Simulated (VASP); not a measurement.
For cubic RbF (rock salt), PBEsol GGA, VASP's PBE PAW potentials (set 64) in VASP 6.6.1 gives ε∞ = 2.14, a static ε₀ = 6.75 and a transverse optical mode at 152 cm⁻¹.

**Question.** Estimate the longitudinal optical frequency at Γ.

**Answer.** By the Lyddane-Sachs-Teller relation, ω_LO = ω_TO √(ε₀/ε∞) = 152 × √(6.75/2.14) = 270 cm⁻¹.

Measured: ε∞ 1.93 at 297 K (computed value off by +11.0 %), as given by H. H. Li, Journal of Physical and Chemical Reference Data (1976), doi:10.1063/1.555536 [long-wavelength limit of the electronic terms of a dispersion formula fitted to measured refractive indices over 0.15-25.0 um; lattice terms left out].

The compound is RbF in the rock salt structure. It was relaxed first.
